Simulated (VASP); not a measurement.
# Si: relaxation of the cell

Si, Fd-3m (no. 227), 2 atoms in the cell. PBE; PAW potentials Si (PBE set).

## Input

INCAR.step1:
```
SYSTEM = Si
PREC = Accurate
ENCUT = 440
EDIFF = 1E-8
ISMEAR = 0
SIGMA = 0.02
LREAL = .False.
LASPH = .True.
ALGO = Normal
NELM = 120
LWAVE = .False.
LCHARG = .False.
GGA = PE
IBRION = 2
ISIF = 3
NSW = 60
EDIFFG = -0.005
KPAR = 8
```

INCAR.step2, as INCAR.step1 but for:
```
- IBRION = 2
- EDIFFG = -0.005
+ IBRION = 1
+ EDIFFG = -0.001
```

KPOINTS:
```
k-points
0
Gamma
  10 10 10
```

POSCAR.step1:
```
Si
1.0
    0.0000000000      2.7218511865      2.7218511865
    2.7218511865      0.0000000000      2.7218511865
    2.7218511865      2.7218511865      0.0000000000
Si
2
Direct
    0.5000000000      0.5000000000      0.5000000000
    0.7500000000      0.7500000000      0.7500000000
```

Commands (each step's output is kept before the next begins):
```
cat potpaw_PBE.64/Si/POTCAR > POTCAR
cp INCAR.step1 INCAR
cp POSCAR.step1 POSCAR
mpirun -np 8 vasp_std > vasp.out
cp CONTCAR POSCAR
cp INCAR.step2 INCAR
mpirun -np 8 vasp_std > vasp.out
```

## Result

- Volume (A^3): 40.882
- Pressure left (GPa): 0.01
- Ionic steps: 4
- SCF steps in all: 43

Ionic steps (each pass sets up its plane waves anew for its first cell):

| Pass | Step | Energy (eV) | Volume (A^3/atom) | Pressure (GPa) | SCF steps |
|---|---|---|---|---|---|
| 1 | 1 | -10.84705 | 20.1648 | 1.25 | 14 |
| 1 | 2 | -10.84824 | 20.6287 | -0.79 | 8 |
| 1 | 3 | -10.84918 | 20.4411 | 0.01 | 7 |
| 2 | 4 | -10.84922 | 20.4411 | 0.01 | 14 |

The volume after each pass is 20.4411, 20.4411 A^3/atom.

VASP 6.6.1 took 8.2 s on 8 cores (Intel Xeon 6975P-C (Granite Rapids)), a shared host.
